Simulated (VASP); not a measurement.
# EuZn2P2: what each functional gives, and what it costs, part 2 of 9

Wanted: bands and gap of EuZn2P2 from one functional after another. The start is a computed cell from the Materials Project.

VASP 6.6.1, plane waves and PAW; the level of theory is named at each step.

So far, gap on the k-mesh (eV): step 2 (magnetic order: ferromagnetic) 0.0910.

## Step 3: Magnetic order: antiferromagnetic, q = (0, 0, 1/2)

This step: PBEsol, DFT+U (Eu f 6 eV), spin-polarised from an antiferromagnetic start; plane waves and PAW (Eu, Zn, P) (VASP 6.6.1).

System of this step: EuZn2P2. It takes space group P-3m1 (No. 164, trigonal). Conventional cell: a = 4.064 Å, b = 4.064 Å, c = 6.911 Å, α = 90.00°, β = 90.00°, γ = 120.00°. Eu has 6 P at 3.00 Å nearest. Zn has 4 P at 2.44 to 2.51 Å nearest. Nearest to P lie 4 Zn at 2.44 to 2.51 Å and 3 Eu at 3.00 Å. Farther neighbours are not listed.

Next, a pattern with opposite moments, which needs a doubled cell; q is given in the reciprocal vectors of the primitive cell.

The input, INCAR:

```
SYSTEM = EuZn2P2
PREC = Accurate
ENCUT = 450
EDIFF = 1E-06
NELM = 150
ISMEAR = -1
SIGMA = 0.05
LREAL = .FALSE.
ALGO = Normal
GGA = PS
NBANDS = 68
ISPIN = 2
MAGMOM = 7 -7 0 0 0 0 0 0 0 0
LDAU = .TRUE.
LDAUTYPE = 2
LDAUL = 3 -1 -1
LDAUU = 6 0 0
LDAUJ = 0 0 0
LDAUPRINT = 1
LASPH = .TRUE.
LMAXMIX = 6
AMIX = 0.2
BMIX = 1E-04
AMIX_MAG = 0.8
BMIX_MAG = 1E-04
LORBIT = 11
LWAVE = .FALSE.
LCHARG = .FALSE.
KPAR = 8
ISIF = 2
```

The input, POSCAR:

```
EuZn2P2
1.0
    4.0641881185      0.0000000000      0.0000000000
   -2.0320940593      3.5196901564      0.0000000000
    0.0000000000      0.0000000000     13.8214540800
Eu Zn P
2 4 4
Direct
    0.0000000000      0.0000000000      0.0000000000
    0.0000000000      0.0000000000      0.5000000000
    0.6666666700      0.3333333300      0.1829707150
    0.6666666700      0.3333333300      0.6829707150
    0.3333333300      0.6666666700      0.3170292850
    0.3333333300      0.6666666700      0.8170292850
    0.6666666700      0.3333333300      0.3648830900
    0.6666666700      0.3333333300      0.8648830900
    0.3333333300      0.6666666700      0.1351169100
    0.3333333300      0.6666666700      0.6351169100
```

The input, KPOINTS:

```
Automatic mesh
0
Gamma
6 6 2
0 0 0
```

PAW data sets: Eu, Zn and P (PBE family, release 64).

Started as:

```console
$ mpirun -np 8 vasp_std
```

Output:

```text
[banner, memory and clock lines left out]
running    8 mpi-ranks, on    1 nodes
 distrk:  each k-point on    1 cores,    8 groups
 distr:  one band on    1 cores,    1 groups

 POSCAR found type information on POSCAR EuZnP
 POSCAR found :  3 types and      10 ions
 [... a notice as in an earlier step ...]

 [... a notice as in an earlier step ...]

 LDA part: xc-table for (Slater+PW92), standard interpolation
 POSCAR, INCAR and KPOINTS ok, starting setup
 FFT: planning ... GRIDC
 FFT: planning ... GRID_SOFT
 FFT: planning ... GRID
 WAVECAR not read
 entering main loop
       N       E                     dE             d eps       ncg     rms          rms(c)
DAV:   1     0.813642355735E+03    0.81364E+03   -0.36775E+04  5760   0.482E+03
DAV:   2     0.177858011259E+03   -0.63578E+03   -0.56108E+03  4848   0.602E+02
DAV:   3    -0.187811664531E+02   -0.19664E+03   -0.18775E+03  4768   0.239E+02
DAV:   4    -0.449658765235E+02   -0.26185E+02   -0.25829E+02  6240   0.908E+01
DAV:   5    -0.490175437888E+02   -0.40517E+01   -0.40369E+01  7496   0.309E+01    0.800E+01
DAV:   6    -0.582891621891E+02   -0.92716E+01   -0.13711E+01  6820   0.466E+01    0.385E+01
DAV:   7    -0.586171029154E+02   -0.32794E+00   -0.54325E+00  7360   0.264E+01    0.223E+01
DAV:   8    -0.585100184909E+02    0.10708E+00   -0.98666E-01  7272   0.109E+01    0.153E+01
DAV:   9    -0.584625569218E+02    0.47462E-01   -0.33714E-01  7040   0.994E+00    0.906E+00
DAV:  10    -0.584909355126E+02   -0.28379E-01   -0.28306E-01  6768   0.364E+00    0.468E+00
DAV:  11    -0.584831564293E+02    0.77791E-02   -0.60772E-02  7456   0.244E+00    0.445E+00
DAV:  12    -0.584851819730E+02   -0.20255E-02   -0.29370E-02  6184   0.561E-01    0.328E+00
DAV:  13    -0.584831660838E+02    0.20159E-02   -0.14819E-02  7288   0.106E+00    0.346E+00
DAV:  14    -0.584831246513E+02    0.41433E-04   -0.79236E-03  6464   0.391E-01    0.227E+00
DAV:  15    -0.584832878459E+02   -0.16319E-03   -0.21731E-03  7156   0.357E-01    0.596E-01
DAV:  16    -0.584833653454E+02   -0.77500E-04   -0.78580E-04  6080   0.117E-01    0.290E-01
DAV:  17    -0.584833818342E+02   -0.16489E-04   -0.30883E-04  7144   0.121E-01    0.145E-01
DAV:  18    -0.584833771096E+02    0.47246E-05   -0.14493E-04  6168   0.630E-02    0.116E-01
DAV:  19    -0.584833835571E+02   -0.64475E-05   -0.66611E-05  6776   0.460E-02    0.667E-02
DAV:  20    -0.584833844968E+02   -0.93965E-06   -0.16644E-05  4224   0.212E-02    0.455E-02
DAV:  21    -0.584833844077E+02    0.89029E-07   -0.47656E-06  3812   0.254E-02
   1 F= -.58483384E+02 E0= -.58482350E+02  d E =-.206867E-02  mag=    -0.0000
```

Run time: 73 s. Hardware: 8 MPI ranks of AMD EPYC 9R45, shared host; peak memory 3.8 GiB; 9.6 min of CPU time.

From OUTCAR (step 3):

```text
  LATTYP: Found a hexagonal cell.
 ALAT       =     4.0641881185
 C/A-ratio  =     3.4007909272

The static configuration has the point symmetry D_3d.

 Found     14 irreducible k-points:

   k-points           NKPTS =     14   k-points in BZ     NKDIM =     14   number of bands    NBANDS=     68

   dimension x,y,z NGX =    28 NGY =   28 NGZ =   96
   dimension x,y,z NGXF=    56 NGYF=   56 NGZF=  192

   ENCUT  =  450.0 eV  33.07 Ry    5.75 a.u.   7.03  7.03 23.91*2*pi/ulx,y,z

   NELECT =     102.0000    total number of electrons

atom =   1  type =  1  l = 3

 onsite density matrix

spin component  1

  0.9691  0.0000  0.0000 -0.0004  0.0000  0.0000  0.0000
  0.0000  0.9716  0.0000  0.0000  0.0040  0.0000  0.0000
  0.0000  0.0000  0.9691  0.0000 -0.0000  0.0040 -0.0000
 -0.0004  0.0000  0.0000  0.9747  0.0000  0.0000  0.0000
  0.0000  0.0040 -0.0000  0.0000  0.9691 -0.0000  0.0000
  0.0000  0.0000  0.0040  0.0000 -0.0000  0.9716 -0.0000
  0.0000  0.0000 -0.0000  0.0000  0.0000 -0.0000  0.9739

spin component  2

  0.0013  0.0000  0.0000  0.0010  0.0000  0.0000 -0.0000
  0.0000  0.0027 -0.0000  0.0000 -0.0004 -0.0000 -0.0000
  0.0000 -0.0000  0.0013  0.0000 -0.0000 -0.0004 -0.0000
  0.0010  0.0000  0.0000  0.0012  0.0000  0.0000 -0.0000
  0.0000 -0.0004 -0.0000  0.0000  0.0013  0.0000  0.0000
  0.0000 -0.0000 -0.0004  0.0000  0.0000  0.0027  0.0000
 -0.0000 -0.0000 -0.0000 -0.0000  0.0000  0.0000  0.0007

 occupancies and eigenvectors

  o =  0.0002  v =  0.0000  0.0000  0.0000  0.0000  0.0000  0.0000  0.0000  0.6866  0.0000 -0.0000 -0.7271 -0.0000  0.0000 -0.0000      0.0000  0.0000  0.0000  0.0000  0.0000  0.0000  0.0000  0.0000  0.0000  0.0000  0.0000  0.0000  0.0000  0.0000
  o =  0.0007  v =  0.0000  0.0000  0.0000  0.0000  0.0000  0.0000  0.0000  0.0000 -0.0000  0.0000  0.0000 -0.0000  0.0000  1.0000      0.0000  0.0000  0.0000  0.0000  0.0000  0.0000  0.0000  0.0000  0.0000  0.0000  0.0000  0.0000  0.0000  0.0000
  o =  0.0012  v =  0.0000  0.0000  0.0000  0.0000  0.0000  0.0000  0.0000 -0.0000  0.2319  0.5384 -0.0000  0.7948  0.1571 -0.0000      0.0000  0.0000  0.0000  0.0000  0.0000  0.0000  0.0000  0.0000  0.0000  0.0000  0.0000  0.0000  0.0000  0.0000
  o =  0.0012  v =  0.0000  0.0000  0.0000  0.0000  0.0000  0.0000  0.0000 -0.0000  0.1571 -0.7948 -0.0000  0.5384 -0.2319  0.0000      0.0000  0.0000  0.0000  0.0000  0.0000  0.0000  0.0000  0.0000  0.0000  0.0000  0.0000  0.0000  0.0000  0.0000
  o =  0.0023  v =  0.0000  0.0000  0.0000  0.0000  0.0000  0.0000  0.0000  0.7271 -0.0000  0.0000  0.6866  0.0000 -0.0000 -0.0000      0.0000  0.0000  0.0000  0.0000  0.0000  0.0000  0.0000  0.0000  0.0000  0.0000  0.0000  0.0000  0.0000  0.0000
  o =  0.0028  v =  0.0000  0.0000  0.0000  0.0000  0.0000  0.0000  0.0000 -0.0000 -0.7732  0.1660 -0.0000  0.2256 -0.5689 -0.0000      0.0000  0.0000  0.0000  0.0000  0.0000  0.0000  0.0000  0.0000  0.0000  0.0000  0.0000  0.0000  0.0000  0.0000
  o =  0.0028  v =  0.0000  0.0000  0.0000  0.0000  0.0000  0.0000  0.0000  0.0000  0.5689  0.2256  0.0000 -0.1660 -0.7732 -0.0000      0.0000  0.0000  0.0000  0.0000  0.0000  0.0000  0.0000  0.0000  0.0000  0.0000  0.0000  0.0000  0.0000  0.0000
  o =  0.9661  v = -0.0000 -0.4933  0.4498  0.0000  0.6658 -0.3333  0.0000  0.0000  0.0000  0.0000  0.0000  0.0000  0.0000  0.0000      0.0000  0.0000  0.0000  0.0000  0.0000  0.0000  0.0000  0.0000  0.0000  0.0000  0.0000  0.0000  0.0000  0.0000
  o =  0.9661  v =  0.0000  0.3333  0.6658 -0.0000 -0.4498 -0.4933  0.0000  0.0000  0.0000  0.0000  0.0000  0.0000  0.0000  0.0000      0.0000  0.0000  0.0000  0.0000  0.0000  0.0000  0.0000  0.0000  0.0000  0.0000  0.0000  0.0000  0.0000  0.0000
  o =  0.9690  v =  0.9980 -0.0000  0.0000  0.0628  0.0000 -0.0000 -0.0000  0.0000  0.0000  0.0000  0.0000  0.0000  0.0000  0.0000      0.0000  0.0000  0.0000  0.0000  0.0000  0.0000  0.0000  0.0000  0.0000  0.0000  0.0000  0.0000  0.0000  0.0000
  o =  0.9739  v = -0.0000  0.0000 -0.0000 -0.0000  0.0000 -0.0000 -1.0000  0.0000  0.0000  0.0000  0.0000  0.0000  0.0000  0.0000      0.0000  0.0000  0.0000  0.0000  0.0000  0.0000  0.0000  0.0000  0.0000  0.0000  0.0000  0.0000  0.0000  0.0000
  o =  0.9746  v =  0.0000  0.6658  0.3333 -0.0000  0.4933  0.4498 -0.0000  0.0000  0.0000  0.0000  0.0000  0.0000  0.0000  0.0000      0.0000  0.0000  0.0000  0.0000  0.0000  0.0000  0.0000  0.0000  0.0000  0.0000  0.0000  0.0000  0.0000  0.0000
  o =  0.9746  v = -0.0000 -0.4498  0.4933  0.0000 -0.3333  0.6658 -0.0000  0.0000  0.0000  0.0000  0.0000  0.0000  0.0000  0.0000      0.0000  0.0000  0.0000  0.0000  0.0000  0.0000  0.0000  0.0000  0.0000  0.0000  0.0000  0.0000  0.0000  0.0000
  o =  0.9747  v = -0.0628  0.0000  0.0000  0.9980  0.0000  0.0000  0.0000  0.0000  0.0000  0.0000  0.0000  0.0000  0.0000  0.0000      0.0000  0.0000  0.0000  0.0000  0.0000  0.0000  0.0000  0.0000  0.0000  0.0000  0.0000  0.0000  0.0000  0.0000

atom =   2  type =  1  l = 3

 onsite density matrix

spin component  1

spin component  2

 occupancies and eigenvectors

  o =  0.0002  v =  0.6866  0.0000 -0.0000 -0.7271 -0.0000  0.0000 -0.0000  0.0000  0.0000  0.0000  0.0000  0.0000  0.0000  0.0000      0.0000  0.0000  0.0000  0.0000  0.0000  0.0000  0.0000  0.0000  0.0000  0.0000  0.0000  0.0000  0.0000  0.0000
[...]
o =  0.9739  v =  0.0000  0.0000  0.0000  0.0000  0.0000  0.0000  0.0000 -0.0000  0.0000 -0.0000 -0.0000  0.0000 -0.0000 -1.0000      0.0000  0.0000  0.0000  0.0000  0.0000  0.0000  0.0000  0.0000  0.0000  0.0000  0.0000  0.0000  0.0000  0.0000
  o =  0.9746  v =  0.0000  0.0000  0.0000  0.0000  0.0000  0.0000  0.0000  0.0000  0.6658  0.3333 -0.0000  0.4933  0.4498 -0.0000      0.0000  0.0000  0.0000  0.0000  0.0000  0.0000  0.0000  0.0000  0.0000  0.0000  0.0000  0.0000  0.0000  0.0000
  o =  0.9746  v =  0.0000  0.0000  0.0000  0.0000  0.0000  0.0000  0.0000 -0.0000 -0.4498  0.4933  0.0000 -0.3333  0.6658 -0.0000      0.0000  0.0000  0.0000  0.0000  0.0000  0.0000  0.0000  0.0000  0.0000  0.0000  0.0000  0.0000  0.0000  0.0000
  o =  0.9747  v =  0.0000  0.0000  0.0000  0.0000  0.0000  0.0000  0.0000 -0.0628  0.0000  0.0000  0.9980  0.0000  0.0000  0.0000      0.0000  0.0000  0.0000  0.0000  0.0000  0.0000  0.0000  0.0000  0.0000  0.0000  0.0000  0.0000  0.0000  0.0000

 E-fermi :   4.1849

 spin component 1
 k-point     1 :       0.0000    0.0000    0.0000
  band No.  band energies     occupation
    ...
     47       3.2082      1.00000
     48       3.2082      1.00000
     49       4.0082      0.97165
     50       4.0582      0.92643
     51       4.0582      0.92643
     52       4.5673      0.00048
     53       4.7408      0.00001
     54       5.3237      0.00000
     55       5.8467      0.00000
     56       6.0360      0.00000
    ...

 k-point     2 :       0.1667    0.0000    0.0000
  band No.  band energies     occupation
    ...
     47       3.0483      1.00000
     48       3.1837      1.00000
     49       3.1990      1.00000
     50       3.5408      1.00000
     51       3.5641      1.00000
     52       5.2865      0.00000
     53       5.4742      0.00000
     54       5.8442      0.00000
     55       6.4562      0.00000
     56       6.7853      0.00000
    ...

 k-point     3 :       0.3333   -0.0000    0.0000
  band No.  band energies     occupation
    ...
     47       3.0576      1.00000
     48       3.0698      1.00000
     49       3.0768      1.00000
     50       3.2230      1.00000
     51       3.3835      1.00000
     52       4.6650      0.00007
     53       5.0430      0.00000
     54       6.0167      0.00000
     55       6.3045      0.00000
     56       6.6787      0.00000
    ...

 k-point     4 :       0.5000    0.0000    0.0000
  band No.  band energies     occupation
    ...
     47       3.0400      1.00000
     48       3.0416      1.00000
     49       3.0743      1.00000
     50       3.3694      1.00000
     51       3.3698      1.00000
     52       4.3324      0.04976
     53       4.6597      0.00008
     54       5.5884      0.00000
     55       6.4207      0.00000
     56       6.7789      0.00000
    ...

  Total       -2.0019816     -2.0019816     -1.5216714      0.0000000      0.0000000     -0.0000000
  in kB      -16.2232811    -16.2232811    -12.3310337      0.0000000      0.0000000     -0.0000000
  external PRESSURE =     -14.9258653 kB  Pullay stress =       0.0000000 kB

  energy-cutoff  :      450.00
  volume of cell :      197.71
      direct lattice vectors                 reciprocal lattice vectors
     4.064188118  0.000000000  0.000000000     0.246051603  0.142057959  0.000000000
    -2.032094059  3.519690156  0.000000000     0.000000000  0.284115918  0.000000000
     0.000000000  0.000000000 13.821454080     0.000000000  0.000000000  0.072351288

 POSITION                                       TOTAL-FORCE (eV/Angst)
 -----------------------------------------------------------------------------------
      0.00000      0.00000      0.00000        -0.000000     -0.000000     -0.000000
      0.00000      0.00000      6.91073        -0.000000     -0.000000     -0.000000
      2.03209      1.17323      2.52892        -0.000000      0.000000      0.053778
      2.03209      1.17323      9.43965         0.000000      0.000000      0.053778
     -0.00000      2.34646      4.38181         0.000000     -0.000000     -0.053778
     -0.00000      2.34646     11.29253        -0.000000      0.000000     -0.053778
      2.03209      1.17323      5.04321         0.000000      0.000000     -0.005858
      2.03209      1.17323     11.95394         0.000000      0.000000     -0.005858
     -0.00000      2.34646      1.86751        -0.000000     -0.000000      0.005858
     -0.00000      2.34646      8.77824        -0.000000     -0.000000      0.005858
 -----------------------------------------------------------------------------------
    total drift:                                0.000000      0.000000      0.000000

  FREE ENERGIE OF THE ION-ELECTRON SYSTEM (eV)
  ---------------------------------------------------
  free  energy   TOTEN  =       -58.4833844077 eV

  energy  without entropy=      -58.4813157410  energy(sigma->0) =      -58.48235007

 total charge
# of ion       s       p       d       f       tot
--------------------------------------------------
    1        2.030   5.746   0.316   6.802  14.893
    2        2.030   5.746   0.316   6.802  14.893
    3        0.548   0.491   9.758   0.000  10.797
    4        0.548   0.491   9.758   0.000  10.797
    5        0.548   0.491   9.758   0.000  10.797
    6        0.548   0.491   9.758   0.000  10.797
    7        1.015   1.505   0.000   0.000   2.520
    8        1.015   1.505   0.000   0.000   2.520
    9        1.015   1.505   0.000   0.000   2.520
   10        1.015   1.505   0.000   0.000   2.520
--------------------------------------------------
tot         10.311  19.476  39.664  13.603  83.055

 magnetization (x)
# of ion       s       p       d       f       tot
--------------------------------------------------
    1       -0.011  -0.100   0.060   6.781   6.729
    2        0.011   0.100  -0.060  -6.781  -6.729
    3       -0.004  -0.001   0.000   0.000  -0.004
    4        0.004   0.001  -0.000   0.000   0.004
    5        0.004   0.001  -0.000   0.000   0.004
    6       -0.004  -0.001   0.000   0.000  -0.004
    7        0.005   0.012   0.000   0.000   0.017
    8       -0.005  -0.012   0.000   0.000  -0.017
    9       -0.005  -0.012   0.000   0.000  -0.017
   10        0.005   0.012   0.000   0.000   0.017
--------------------------------------------------
tot          0.000   0.000  -0.000   0.000  -0.000

[... 1 part as in an earlier step ...]

[... 6 further parts left out ...]
```

Numbers from this step:

- SCF cycles: 21
- electrons: 102
- bands: 68
- irreducible k-points: 14
- free energy (TOTEN): -58.4834 eV
- energy at zero smearing: -58.4824 eV
- Fermi energy: 4.185 eV
- pressure: -1.493 GPa
- least direct gap at k: 0, 0, 0
- gap on the k-mesh: 0.2742 eV
- least direct gap on the k-mesh: 0.5091 eV

Spin moment in the PAW sphere by atom:

```csv
atom,spin moment in the PAW sphere (μB)
Eu1,6.73
Eu2,-6.73
Zn3,0.00
Zn4,0.00
Zn5,0.00
Zn6,0.00
P7,0.02
P8,-0.02
P9,-0.02
P10,0.02
```

Force by atom:

```csv
atom,x (eV/Å),y (eV/Å),z (eV/Å),size
Eu1,0.0000,0.0000,0.0000,0.0000
Eu2,0.0000,0.0000,0.0000,0.0000
Zn3,0.0000,0.0000,0.0538,0.0538
Zn4,0.0000,0.0000,0.0538,0.0538
Zn5,0.0000,0.0000,-0.0538,0.0538
Zn6,0.0000,0.0000,-0.0538,0.0538
P7,0.0000,0.0000,-0.0059,0.0059
P8,0.0000,0.0000,-0.0059,0.0059
P9,0.0000,0.0000,0.0059,0.0059
P10,0.0000,0.0000,0.0059,0.0059
```

The energy lies -0.0 meV an atom from the first pattern. The run ends antiferromagnetic with a largest moment of 6.73 μB, and the mesh shows a gap of 0.27 eV.

(Continued in part 3 of 9.)

[Lines on the potential files, build, host, timing and source positions are cut from VASP's logs without a mark.]

[Logs are printed without paths, hosts, clocks, repeated set-up lines and the standing remarks that a program may print on its own settings, such as how far it seeks lower states.]

[Hosts, paths, dates, database ids (printed as entryN), source tags and the programs' standing remarks are cut or masked in the printed files.]

[A measured line is paired with the nearest computed mode of its activity, which favours agreement.]

[In band tables of VASP the shares of atoms and orbitals are scaled to a sum of 1 inside the atoms' spheres.]
